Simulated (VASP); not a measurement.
# InMo6S12 in VASP: single point with PBE+D3(BJ)

Aim: the single point of InMo6S12 with PBE+D3(BJ).

Everything below comes from runs of VASP 6.6.1. Logs are shortened: lines on timing, memory, paths and dates and some standing lists are left out, and cuts for length are marked.

## Step 1: The cell of the first run

The cell holds a slab with vacuum, 19 atoms: a = 5.517 Å, b = 13.558 Å, c = 15.325 Å, α = 90.00°, β = 90.00°, γ = 101.74°.

## Step 2: Single point, PBE+D3(BJ), collinear spin

INCAR

```
ALGO = Normal ; EDIFF = 1E-6
ENCUT = 400 ; GGA = PE
GGA_COMPAT = False ; ISIF = 2
ISMEAR = 0 ; ISPIN = 2
IVDW = 12 ; LASPH = True
LCHARG = True ; LELF = True
LMAXMIX = 4 ; LORBIT = 11
LREAL = False ; LVHAR = True
LWAVE = False ; MAGMOM = 0 0 0 0 0 0 0 0 0 0 0 0 0 0 0 0 0 0 1
NBANDS = 104 ; NELM = 200
NELMDL = -8 ; PREC = Accurate
SIGMA = 0.05
```

KPOINTS

```
k-points
0
Gamma
  3 1 1
```

POSCAR

```
InMo6S12
1.0
    5.5173310000      0.0000000000      0.0000000000
   -2.7586650000     13.2742880000      0.0000000000
    0.0000000000      0.0000000000     15.3253780000
Mo S In
6 12 1
Direct
    0.8767995539      0.7535990631      0.0773995265
    0.5380085725      0.1284010110      0.1325011364
    0.4110937339      0.7642595972      0.1784971307
    0.0793349028      0.2397354947      0.1779759690
    0.9058517921      0.7739407191      0.2505609976
    0.6273758154      0.3225052824      0.2158097503
    0.1521088589      0.6375511063      0.0895476771
    0.2409764399      0.1747812011      0.0437604214
    0.1840375182      0.0790512455      0.2147124201
    0.2681568323      0.8696470952      0.0652511801
    0.6500716646      0.6368905059      0.1782539393
    0.7870480606      0.2810807631      0.0759143429
    0.7431144372      0.1726651554      0.2721256859
    0.7700182151      0.8934986193      0.1564996961
    0.1728983264      0.6599577318      0.2958856871
    0.3659330384      0.4019530087      0.1295165444
    0.3077909216      0.2969633475      0.3120561855
    0.2810044240      0.8816425408      0.2764445353
    1.0230186138      0.4896655851      0.2083497712
```

Potentials or basis: VASP PAW PBE potentials, release 64 (Mo_sv, S, In_d).

Started as:

```console
$ cat potpaw_PBE.64/Mo_sv/POTCAR potpaw_PBE.64/S/POTCAR potpaw_PBE.64/In_d/POTCAR > POTCAR
$ mpirun -np 1 vasp_std > vasp.out
```

OUTCAR:

```text
EDIFF = 1E-6
   ENCUT = 400
   GGA = PE
   ISIF = 2
   ISMEAR = 0
   ISPIN = 2
   IVDW = 12
   LASPH = True
   LORBIT = 11
   LREAL = False
   NELM = 200
   NELMDL = -8
   PREC = Accurate
 IVDW          = 12

 ion  position               nearest neighbor table
   1  0.877  0.754  0.077-  11 2.38   7 2.41  10 2.41  14 2.42   5 2.67   3 3.03   3 3.31
   2  0.538  0.128  0.133-   9 2.31   8 2.31  12 2.40  13 2.44   6 2.88   4 3.14   4 3.27
   3  0.411  0.764  0.178-  11 2.38  14 2.39  18 2.40   7 2.42  10 2.48  15 2.49   5 2.92   5 3.03
                             1 3.03   1 3.31
   4  0.079  0.240  0.178-  13 2.38  12 2.39   9 2.43  17 2.45   8 2.47  16 2.54   6 2.99   6 3.06
                             2 3.14   2 3.27  19 3.50
   5  0.906  0.774  0.251-  18 2.31  11 2.37  14 2.40  15 2.44   1 2.67   3 2.92   3 3.03
   6  0.627  0.323  0.216-  17 2.27  16 2.37  13 2.41  12 2.43  19 2.81   2 2.88   4 2.99   4 3.06

   7  0.152  0.638  0.090-   1 2.41   3 2.42  19 2.69
   8  0.241  0.175  0.044-   2 2.31   4 2.47
   9  0.184  0.079  0.215-   2 2.31   4 2.43
  10  0.268  0.870  0.065-   1 2.41   3 2.48
  11  0.650  0.637  0.178-   5 2.37   3 2.38   1 2.38  19 3.18
  12  0.787  0.281  0.076-   4 2.39   2 2.40   6 2.43
  13  0.743  0.173  0.272-   4 2.38   6 2.41   2 2.44
  14  0.770  0.893  0.156-   3 2.39   5 2.40   1 2.42
  15  0.173  0.660  0.296-   5 2.44   3 2.49  19 2.65
  16  0.366  0.402  0.130-   6 2.37   4 2.54  19 2.71
  17  0.308  0.297  0.312-   6 2.27   4 2.45
  18  0.281  0.882  0.276-   5 2.31   3 2.40
  19  0.023  0.490  0.208-  15 2.65   7 2.69  16 2.71   6 2.81  11 3.18   4 3.50

  LATTYP: Found a base centered orthorhombic cell.
 ALAT       =     5.5173310000
 B/A-ratio  =     4.8118512375
 C/A-ratio  =     2.7776796426

  Lattice vectors:

 A1 = (   2.7586650000, -13.2742880000,   0.0000000000)
 A2 = (   2.7586660000,  13.2742880000,   0.0000000000)
 A3 = (   0.0000000000,   0.0000000000,  15.3253780000)

Analysis of symmetry for initial positions (statically):
=====================================================================
 Subroutine PRICEL returns:
 Original cell was already a primitive cell.

 Routine SETGRP: Setting up the symmetry group for a
 base centered orthorhombic supercell.

 Subroutine GETGRP returns: Found  1 space group operations
 (whereof  1 operations were pure point group operations)
 out of a pool of  8 trial point group operations.

The static configuration has the point symmetry C_1 .

Analysis of symmetry for dynamics (positions and initial velocities):
=====================================================================
 Subroutine PRICEL returns:
 Original cell was already a primitive cell.

 Routine SETGRP: Setting up the symmetry group for a
 base centered orthorhombic supercell.

 Subroutine GETGRP returns: Found  1 space group operations
 (whereof  1 operations were pure point group operations)
 out of a pool of  8 trial point group operations.

The dynamic configuration has the point symmetry C_1 .

Analysis of structural, dynamic, and magnetic symmetry:
=====================================================================
 Subroutine PRICEL returns:
 Original cell was already a primitive cell.

 Routine SETGRP: Setting up the symmetry group for a
 base centered orthorhombic supercell.

 Subroutine GETGRP returns: Found  1 space group operations
 (whereof  1 operations were pure point group operations)
 out of a pool of  8 trial point group operations.

The overall configuration has the point symmetry C_1 .

 Subroutine INISYM returns: Found  1 space group operations
 (whereof  1 operations are pure point group operations),
 and found     1 'primitive' translations

----------------------------------------------------------------------------------------

                                     Primitive cell

  volume of cell :    1122.4099

[... 103 lines left out ...]
   k-points           NKPTS =      2   k-points in BZ     NKDIM =      2   number of bands    NBANDS=    104
   number of dos      NEDOS =    301   number of ions     NIONS =     19
   total plane-waves  NPLWV = 324000
   dimension x,y,z NGX =    36 NGY =   90 NGZ =  100
   dimension x,y,z NGXF=    72 NGYF=  180 NGZF=  200
   ions per type =               6  12   1
   NGX,Y,Z   is equivalent  to a cutoff of  10.85, 11.04, 10.85 a.u.
   NGXF,Y,Z  is equivalent  to a cutoff of  21.69, 22.07, 21.70 a.u.
 SYSTEM =  unknown system
   PREC   = accura    normal or accurate (medium, high low for compatibility)
   ISTART =      0    job   : 0-new  1-cont  2-samecut
   ICHARG =      2    charge: 1-file 2-atom 10-const
   ISPIN  =      2    spin polarized calculation?
   LNONCOLLINEAR =      F non collinear calculations
   LSORBIT =      F    spin-orbit coupling
   LASPH  =      T    aspherical Exc in radial PAW
   ENCUT  =  400.0 eV  29.40 Ry    5.42 a.u.   9.00 22.11 24.99*2*pi/ulx,y,z
   NELM   =    200;   NELMIN=  2; NELMDL= -8     # of ELM steps
   EDIFF  = 0.1E-05   stopping-criterion for ELM
   LREAL  =      F    real-space projection
   EDIFFG = 0.1E-04   stopping-criterion for IOM
   NSW    =      0    number of steps for IOM
   IBRION =     -1    ionic relax: 0-MD 1-quasi-New 2-CG
   NFREE  =      0    steps in history (QN), initial steepest desc. (CG)
   ISIF   =      2    stress and relaxation
   ISYM   =      2    0-nonsym 1-usesym 2-fastsym
   POTIM  = 0.5000    time-step for ionic-motion
   TEBEG  =    0.0;   TEEND  =   0.0 temperature during run
   PSTRESS=    0.0 pullay stress
   NELECT =     169.0000    total number of electrons
   NUPDOWN=      -1.0000    fix difference up-down
   EMIN   =  10.00;   EMAX   =-10.00  energy-range for DOS
   EFERMI =   0.00;   METHOD = LEGACY
   ISMEAR =     0;   SIGMA  =   0.05  broadening in eV -4-tet -1-fermi 0-gaus
   EFERMI_NEDOS =   21; number of points for ismear=-14 and -15
   IALGO  =     38    algorithm
   IMIX   =      4    mixing-type and parameters
     AMIX     =   0.40;   BMIX     =  1.00
     AMIX_MAG =   1.60;   BMIX_MAG =  1.00
  volume/ion in A,a.u.               =      59.07       398.65
  Fermi-wavevector in a.u.,A,eV,Ry     =   0.870937  1.645832 10.320436  0.758531
  Thomas-Fermi vector in A             =   1.989973
   LORBIT       =     11    0 simple, 1 ext, 2 COOP (PROOUT), +10 PAW based schemes
   GGA     = PE    functional components
   LHFCALC =     F    Hartree Fock is set to
   AEXX    =    0.0000 exact exchange contribution
   IVDW    =    12    specifies the selected vdW correction
   LEPSILON=     F    determine dielectric tensor
   LRPA    =     F    only Hartree local field effects (RPA)
 spin polarized calculation
 Gauss-broadening in eV      SIGMA  =   0.05
  energy-cutoff  :      400.00
  volume of cell :     1122.41
 maximum number of plane-waves:     20408
 NGX is ok and might be reduce to    36
   NGX = 17   NGY = 45   NGZ = 49

 number of electron     168.9999997 magnetization       0.3459070

 Free energy of the ion-electron system (eV)
  ---------------------------------------------------
  ext. energy  EPLUGINS =         0.00000000
  ---------------------------------------------------
  free energy    TOTEN  =      -120.37123618 eV

  energy without entropy =     -120.35807233  energy(sigma->0) =     -120.36465425

 E-fermi :  -1.1404     XC(G=0):  -4.3079

 val. band max:       -1.1422373759   @ k =   0.3333  -0.0000   0.0000
 cond. band min:      -1.0846388252   @ k =   0.0000   0.0000   0.0000
 fundamental gap:      0.0575985506
 Fermi energy:        -1.1404173690

 spin component 1

 k-point     1 :       0.0000    0.0000    0.0000
  band No.  band energies     occupation
      1     -62.7155      1.00000
      2     -62.6381      1.00000
      3     -62.6066      1.00000
      4     -62.4781      1.00000
      5     -62.3157      1.00000
      6     -62.2648      1.00000
[... 187 lines left out ...]
     95       0.2290      0.00000
     96       0.5706      0.00000
 Fermi energy:        -1.1404173690

 spin component 2

 k-point     1 :       0.0000    0.0000    0.0000
  band No.  band energies     occupation
      1     -62.7360      1.00000
      2     -62.6408      1.00000
      3     -62.4990      1.00000
      4     -62.3222      1.00000
      5     -62.2874      1.00000
      6     -62.2625      1.00000
[... 187 lines left out ...]
     95       0.2741      0.00000
     96       0.5810      0.00000
 [bands above 96 left out]

------------------------ aborting loop because EDIFF is reached ----------------------------------------

 Edisp (eV)   -4.73856

 E8    (eV) :    -2.0693

  FORCE on cell =-STRESS in cart. coord.  units (eV):
  Direction    XX          YY          ZZ          XY          YZ          ZX
  --------------------------------------------------------------------------------------
  -------------------------------------------------------------------------------------
  Total     -12.88864   -11.29645    -3.74809     0.68221     0.41583    -0.29518
  in kB     -18.39781   -16.12505    -5.35018     0.97382     0.59358    -0.42135
  external pressure =      -13.29 kB  Pullay stress =        0.00 kB

 VOLUME and BASIS-vectors are now :
 -----------------------------------------------------------------------------
  energy-cutoff  :      400.00
  volume of cell :     1122.41
      direct lattice vectors                 reciprocal lattice vectors
     5.517331000  0.000000000  0.000000000     0.181247056  0.037666797  0.000000000
    -2.758665000 13.274288000  0.000000000     0.000000000  0.075333607  0.000000000
     0.000000000  0.000000000 15.325378000     0.000000000  0.000000000  0.065251245

 POSITION                                       TOTAL-FORCE (eV/Angst)
 -----------------------------------------------------------------------------------
      2.75867     10.00349      1.18618         0.830256      0.754110      1.829943
      2.61416      1.70443      2.03063        -0.395216      0.407550      0.538910
      0.15980     10.14500      2.73554        -0.013401     -0.003625      0.028409
     -0.22363      3.18232      2.72755         0.199862     -0.412538     -0.339380
      2.86284     10.27351      3.83994         0.031350     -0.010593     -0.101397
      2.57176      4.28103      3.30737        -0.170334     -0.177745     -0.273365
[... 11 lines left out ...]
     -0.88176     11.70318      4.23662         0.050235      0.016588     -0.033837
     -1.22382      6.49996      3.19304        -0.042724     -0.012183      0.016371
 -----------------------------------------------------------------------------------
    total drift:                                0.000648      0.000584     -0.000701

  FREE ENERGIE OF THE ION-ELECTRON SYSTEM (eV)
  ---------------------------------------------------
  free  energy   TOTEN  =      -125.1097938562 eV

  energy  without entropy=     -125.0966300063  energy(sigma->0) =     -125.10321193

 total charge

# of ion       s       p       d       tot
------------------------------------------
    1        2.281   6.128   3.945  12.355
    2        2.280   6.141   3.926  12.346
    3        2.294   6.208   3.913  12.414
    4        2.286   6.192   3.888  12.366
    5        2.287   6.169   3.954  12.410
    6        2.304   6.192   3.907  12.402
[... 11 lines left out ...]
   18        1.369   2.308   0.000   3.676
   19        0.936   0.504   9.880  11.320
--------------------------------------------------
tot         31.025  65.292  33.413 129.729

 magnetization (x)

# of ion       s       p       d       tot
------------------------------------------
    1       -0.003   0.000  -0.072  -0.075
    2       -0.001  -0.002  -0.050  -0.052
    3       -0.001   0.001  -0.026  -0.026
    4       -0.000  -0.002  -0.046  -0.048
    5        0.011   0.007   0.582   0.600
    6        0.000  -0.000   0.001   0.001
[... 11 lines left out ...]
   18       -0.001  -0.031   0.000  -0.032
   19       -0.002  -0.002  -0.000  -0.004
--------------------------------------------------
tot          0.001  -0.089   0.389   0.301
```

Wall time 25 min (1 thread of Intel Xeon 8259CL, shared host); peak memory 1.1 GiB.

Results:

```yaml
Free_energy: -125.1098 eV
Largest_force: 2.146 eV/Å
Net_moment: 0.35 μB per cell
Site_moments: Mo -0.07, -0.05, -0.03, +0.60, +0.00 (each value once); S -0.00, -0.01, -0.03, +0.00, +0.01 (each value once); In -0.00 μB
Valence_electrons_inside_the_program's_atomic_spheres: Mo 12.36, 12.35, 12.41, 12.37, 12.40 (each value once); S 3.69, 3.67, 3.65, 3.71, 3.68 (each value once); In 11.32
Dispersion_energy_per_atom: -0.249 eV
```

Forces on the atoms (eV/Å):
```
Mo   0.830  0.754  1.830
Mo  -0.395  0.408  0.539
Mo  -0.013 -0.004  0.028
Mo   0.200 -0.413 -0.339
Mo   0.031 -0.011 -0.101
Mo  -0.170 -0.178 -0.273
S   -0.351  0.286 -1.313
S   -0.047  0.022  0.295
S    0.178  0.298 -0.216
S   -0.218 -0.860 -0.395
S   -0.033 -0.069 -0.014
S    0.036 -0.201  0.299
S   -0.073  0.101 -0.345
S   -0.053  0.047 -0.005
S   -0.024  0.066 -0.025
S    0.121 -0.245  0.089
S   -0.026 -0.007 -0.035
S    0.050  0.017 -0.034
In  -0.043 -0.012  0.016
```

Levels at points of the mesh, in eV from the Fermi level:
Spin up:
| k point | band 83 | band 84 | band 85 | band 86 | band 87 | band 88 |
| --- | --- | --- | --- | --- | --- | --- |
| (0.00, 0.00, 0.00) | -0.42 | -0.28 | -0.05 | 0.06 | 0.21 | 0.38 |
Spin down:
```tsv
k point	band 82	band 83	band 84	band 85	band 86	band 87
(0.00, 0.00, 0.00)	-0.50	-0.42	-0.22	-0.08	0.19	0.38
```

Caveat: the k points lie up to 0.47 Å⁻¹ apart; there is no dipole correction, which matters where the two faces differ; spin-orbit coupling is left out, which moves the levels of the heavy elements.
